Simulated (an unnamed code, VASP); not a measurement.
# LaCo2P2 in two plane-wave programs

One calculation is typed for both programs; each brings its own data sets and cutoff. How far apart do they land?

Method: plane waves, with VASP 6.6.1 beside it; single point at PBEsol, single point at LDA and single point at PBE, in the unnamed code.

**1. The structure**

The structure is tetragonal, space group I4/mmm (No. 139). Conventional cell: a = 3.800 Å, b = 3.800 Å, c = 11.014 Å, α = 90.00°, β = 90.00°, γ = 90.00°. Nearest to La lie 8 P at 3.15 Å and 8 Co at 3.35 Å. Nearest to Co lie 4 P at 2.20 Å and 4 Co at 2.69 Å and 4 La at 3.35 Å. Nearest to P lie 4 Co at 2.20 Å and 4 La at 3.15 Å. Farther neighbours are not listed.

Structure file:

```xyz
5
Lattice="-1.9002 1.9002 5.5071 1.9002 -1.9002 5.5071 1.9002 1.9002 -5.5071" Properties=species:S:1:pos:R:3 pbc="T T T"
La    0.0000    0.0000    0.0000
Co    1.9002    0.0000    2.7535
Co    0.0000    1.9002    2.7535
P     0.0000    0.0000    7.1553
P     0.0000    0.0000    3.8588
```

**2. VASP: single point, PBEsol**

With cell and atoms fixed, the geometry can't cause a difference; cores, projectors, grids and the points listed under the comparison can.

Lines of VASP's logs that name or quote its potential files are left out.

Input file INCAR:

```
SYSTEM = LaCo2P2
PREC = Accurate
ENCUT = 400
EDIFF = 1E-06
NELM = 150
ISMEAR = 1
SIGMA = 0.15
LREAL = .FALSE.
ALGO = Normal
GGA = PS
NBANDS = 28
ISPIN = 2
MAGMOM = 0 2 2 0 0
LMAXMIX = 6
AMIX = 0.2
BMIX = 1E-04
AMIX_MAG = 0.8
BMIX_MAG = 1E-04
LORBIT = 11
LWAVE = .FALSE.
LCHARG = .FALSE.
KPAR = 4
```

Input file POSCAR:

```
LaCo2P2
1.0
   -1.9001893235      1.9001893235      5.5070500327
    1.9001893235     -1.9001893235      5.5070500327
    1.9001893235      1.9001893235     -5.5070500327
La Co P
1 2 2
Direct
    0.0000000000      0.0000000000      0.0000000000
    0.2500000000      0.7500000000      0.5000000000
    0.7500000000      0.2500000000      0.5000000000
    0.6496509100      0.6496509100      0.0000000000
    0.3503490900      0.3503490900      0.0000000000
```

Input file KPOINTS:

```
Automatic mesh
0
Gamma
12 12 12
0 0 0
```

Potentials, in the order of the species: La, Co and P (PBE family, release 64).

Command:

```bash
$ mpirun -np 4 vasp_std
```

Numbers of over 12 decimals in the logs are rounded to 6 here.

The log of the run:

```text
[banner, memory and clock lines left out]
running    4 mpi-ranks, on    1 nodes
 distrk:  each k-point on    1 cores,    4 groups
 distr:  one band on    1 cores,    1 groups

 POSCAR found type information on POSCAR LaCoP
 POSCAR found :  3 types and       5 ions
|                                                                             |
|               ----> ADVICE to this user running VASP <----                  |
|                                                                             |
|     You enforced a specific xc type in the INCAR file but a different       |
|     [... a line on the potential file left out ...]
|     I HOPE YOU KNOW WHAT YOU ARE DOING!                                     |
|                                                                             |

 LDA part: xc-table for (Slater+PW92), standard interpolation
 POSCAR, INCAR and KPOINTS ok, starting setup
 FFT: planning ... GRIDC
 FFT: planning ... GRID_SOFT
 FFT: planning ... GRID
 WAVECAR not read
 entering main loop
       N       E                     dE             d eps       ncg     rms          rms(c)
DAV:   1     0.267522459694E+03    0.26752E+03   -0.12681E+04 18872   0.156E+03
DAV:   2     0.381334165929E+01   -0.26371E+03   -0.24634E+03 19632   0.301E+02
DAV:   3    -0.385816521906E+02   -0.42395E+02   -0.39978E+02 24716   0.130E+02
DAV:   4    -0.422228467040E+02   -0.36412E+01   -0.34847E+01 33448   0.397E+01
DAV:   5    -0.423923598696E+02   -0.16951E+00   -0.16708E+00 28528   0.762E+00    0.271E+01
DAV:   6    -0.470843251321E+02   -0.46920E+01   -0.16318E+02 32412   0.129E+02    0.287E+01
DAV:   7    -0.377838851444E+02    0.93004E+01   -0.34298E+01 28320   0.768E+01    0.101E+01
DAV:   8    -0.379031659767E+02   -0.11928E+00   -0.12154E+01 33164   0.212E+01    0.737E+00
DAV:   9    -0.377422844596E+02    0.16088E+00   -0.20922E+00 32184   0.132E+01    0.202E+00
DAV:  10    -0.377178247733E+02    0.24460E-01   -0.20028E-01 32612   0.356E+00    0.149E+00
DAV:  11    -0.377063429820E+02    0.11482E-01   -0.47313E-02 30988   0.164E+00    0.656E-01
DAV:  12    -0.377063644168E+02   -0.21435E-04   -0.71368E-03 33376   0.582E-01    0.351E-01
DAV:  13    -0.377065717352E+02   -0.20732E-03   -0.16357E-03 32060   0.299E-01    0.183E-01
DAV:  14    -0.377067279143E+02   -0.15618E-03   -0.69213E-04 31616   0.161E-01    0.846E-02
DAV:  15    -0.377068145822E+02   -0.86668E-04   -0.38979E-04 34520   0.132E-01    0.474E-02
DAV:  16    -0.377068607334E+02   -0.46151E-04   -0.16206E-04 33856   0.886E-02    0.309E-02
DAV:  17    -0.377068614818E+02   -0.74838E-06   -0.26188E-05 34248   0.402E-02    0.203E-02
DAV:  18    -0.377068676832E+02   -0.62015E-05   -0.47737E-05 29352   0.433E-02    0.983E-03
DAV:  19    -0.377068668336E+02    0.84964E-06   -0.54793E-06 28632   0.188E-02
   1 F= -.37706867E+02 E0= -.37707584E+02  d E =0.215127E-02  mag=     1.0017
```

Parts of OUTCAR (step 2):

```text
ion  position               nearest neighbor table
   1  0.000  0.000  0.000-   4 3.15   4 3.15   5 3.15   4 3.15   5 3.15   5 3.15   4 3.15   5 3.15
                             2 3.35   3 3.35   3 3.35   2 3.35   3 3.35   2 3.35   2 3.35   3 3.35
   2  0.250  0.750  0.500-   5 2.20   4 2.20   5 2.20   4 2.20   3 2.69   3 2.69   3 2.69   3 2.69
                             1 3.35   1 3.35   1 3.35   1 3.35
   3  0.750  0.250  0.500-   5 2.20   4 2.20   5 2.20   4 2.20   2 2.69   2 2.69   2 2.69   2 2.69
                             1 3.35   1 3.35   1 3.35   1 3.35
   4  0.650  0.650  0.000-   2 2.20   3 2.20   2 2.20   3 2.20   1 3.15   1 3.15   1 3.15   1 3.15

  LATTYP: Found a body centered tetragonal cell.
 ALAT       =     3.8003786470
 C/A-ratio  =     2.8981586017

 Subroutine GETGRP returns: Found 16 space group operations
 (whereof 16 operations were pure point group operations)

The static configuration has the point symmetry D_4h.

 Found    163 irreducible k-points:

   k-points           NKPTS =    163   k-points in BZ     NKDIM =    163   number of bands    NBANDS=     28

   dimension x,y,z NGX =    40 NGY =   40 NGZ =   40
   dimension x,y,z NGXF=    80 NGYF=   80 NGZF=   80

   ENCUT  =  400.0 eV  29.40 Ry    5.42 a.u.   9.99  9.99  9.99*2*pi/ulx,y,z

   NELECT =      39.0000    total number of electrons

 k-points in reciprocal lattice and weights: Automatic mesh
   0.00000000  0.00000000  0.00000000       0.001
   0.08333333  0.00000000 -0.00000000       0.005
   0.16666667  0.00000000  0.00000000       0.005
   0.25000000  0.00000000 -0.00000000       0.005
   0.33333333 -0.00000000  0.00000000       0.005
   0.41666667  0.00000000 -0.00000000       0.005
   0.50000000  0.00000000 -0.00000000       0.002
   0.08333333  0.08333333 -0.00000000       0.005
   0.16666667  0.08333333 -0.00000000       0.009
[...]
-0.41666667 -0.41666667  0.41666667       0.001
   0.50000000  0.50000000  0.50000000       0.001

 average (electrostatic) potential at core
       1 -93.6955       2 -78.4221       3 -78.4221       4 -78.7575       5 -78.7575

 E-fermi :   9.9801

 spin component 1
 k-point     1 :       0.0000    0.0000    0.0000
  band No.  band energies     occupation
    ...
     16       8.6239      1.00000
     17       8.8507      1.00000
     18       8.8507      1.00000
     19       9.2128      1.00000
     20       9.2342      1.00000
     21      11.5110     -0.00000
     22      11.5110     -0.00000
     23      11.9783     -0.00000
     24      12.1330     -0.00000
     25      12.4526     -0.00000
    ...

 k-point     2 :       0.0833    0.0000   -0.0000
  band No.  band energies     occupation
    ...
     16       8.5888      1.00000
     17       8.7611      1.00000
     18       8.8014      1.00000
     19       9.2967      1.00000
     20       9.3102      1.00000
     21      11.4023     -0.00000
     22      11.4142     -0.00000
     23      12.0442     -0.00000
     24      12.1436     -0.00000
     25      12.4478     -0.00000
    ...

 k-point     3 :       0.1667    0.0000    0.0000
  band No.  band energies     occupation
    ...
     16       8.4758      1.00000
     17       8.5753      1.00000
     18       8.6824      1.00000
     19       9.3889      1.00000
     20       9.5224      1.00007
     21      11.1295     -0.00000
     22      11.3243     -0.00000
     23      12.1474     -0.00000
     24      12.1650     -0.00000
     25      12.4349     -0.00000
    ...

 k-point     4 :       0.2500    0.0000   -0.0000
  band No.  band energies     occupation
    ...
     16       8.3366      1.00000
     17       8.3418      1.00000
     18       8.5902      1.00000
     19       9.3853      1.00000
     20       9.7884      1.03506
     21      10.8377     -0.00000
     22      11.5176     -0.00000
     23      11.9605     -0.00000
     24      12.2102     -0.00000
     25      12.4222     -0.00000
    ...

 k-point     5 :       0.3333   -0.0000    0.0000
  band No.  band energies     occupation
    ...
     15       8.0602      1.00000
     16       8.0720      1.00000
     17       8.2487      1.00000
     18       8.5221      1.00000
     19       9.4537      1.00000
     20       9.9970      0.40527
     21      10.7225     -0.00000
     22      11.4800     -0.00000
     23      11.8715     -0.00000
     24      12.2691     -0.00000
    ...

 k-point     6 :       0.4167    0.0000   -0.0000
  band No.  band energies     occupation
    ...
     15       7.7821      1.00000
     16       7.8743      1.00000
     17       8.1987      1.00000
     18       8.3872      1.00000
     19       9.7645      1.03036
     20      10.0127      0.32038
     21      10.8924     -0.00000
     22      10.9040     -0.00000
     23      12.1113     -0.00000
     24      12.3124     -0.00000
    ...

  Total       -2.2265715     -2.2265715     -1.2774517      0.0000000      0.0000000      0.0000000
  in kB      -44.8512410    -44.8512410    -25.7325201      0.0000000      0.0000000      0.0000000
  external PRESSURE =     -38.4783340 kB  Pullay stress =       0.0000000 kB

  energy-cutoff  :      400.00
  volume of cell :       79.54
      direct lattice vectors                 reciprocal lattice vectors
    -1.900189324  1.900189324  5.507050033     0.000000000  0.263131675  0.090792711
     1.900189324 -1.900189324  5.507050033     0.263131675  0.000000000  0.090792711
     1.900189324  1.900189324 -5.507050033     0.263131675  0.263131675  0.000000000

 POSITION                                       TOTAL-FORCE (eV/Angst)
 -----------------------------------------------------------------------------------
      0.00000      0.00000      0.00000         0.000000      0.000000      0.000000
      1.90019      0.00000      2.75353         0.000000      0.000000      0.000000
      0.00000      1.90019      2.75353         0.000000      0.000000     -0.000000
      0.00000      0.00000      7.15532         0.000000      0.000000     -0.327555
      0.00000      0.00000      3.85878        -0.000000     -0.000000      0.327555
 -----------------------------------------------------------------------------------
    total drift:                               -0.000000     -0.000000     -0.000000

  FREE ENERGIE OF THE ION-ELECTRON SYSTEM (eV)
  ---------------------------------------------------
  free  energy   TOTEN  =       -37.7068668336 eV

  energy  without entropy=      -37.7090181039  energy(sigma->0) =      -37.70758392

 total charge
# of ion       s       p       d       f       tot
--------------------------------------------------
    1        2.022   5.629   0.746   0.163   8.560
    2        0.461   0.607   7.505   0.000   8.574
    3        0.461   0.607   7.505   0.000   8.574
    4        1.021   1.464   0.000   0.000   2.485
    5        1.021   1.464   0.000   0.000   2.485
--------------------------------------------------
tot          4.987   9.772  15.756   0.163  30.677

 magnetization (x)
# of ion       s       p       d       f       tot
--------------------------------------------------
    1       -0.001   0.001   0.008  -0.001   0.007
    2        0.008  -0.000   0.483   0.000   0.490
    3        0.008  -0.000   0.483   0.000   0.490
    4        0.001   0.006   0.000   0.000   0.008
    5        0.001   0.006   0.000   0.000   0.008
--------------------------------------------------
tot          0.018   0.013   0.974  -0.001   1.003

[... 6 further parts left out ...]
```

LASPH is off, so gradient terms of the non-spherical density inside the spheres are left out; for open d or f shells this can shift gaps and moments.

(Part 1 of 3 ends here.)

[Lines on the potential files, build, host, timing and source positions are cut from VASP's logs without a mark.]

[Logs are printed without paths, hosts, clocks, repeated set-up lines and the standing remarks that a program may print on its own settings, such as how far it seeks lower states.]

[Hosts, paths, dates, database ids (printed as entryN), source tags and the programs' standing remarks are cut or masked in the printed files.]
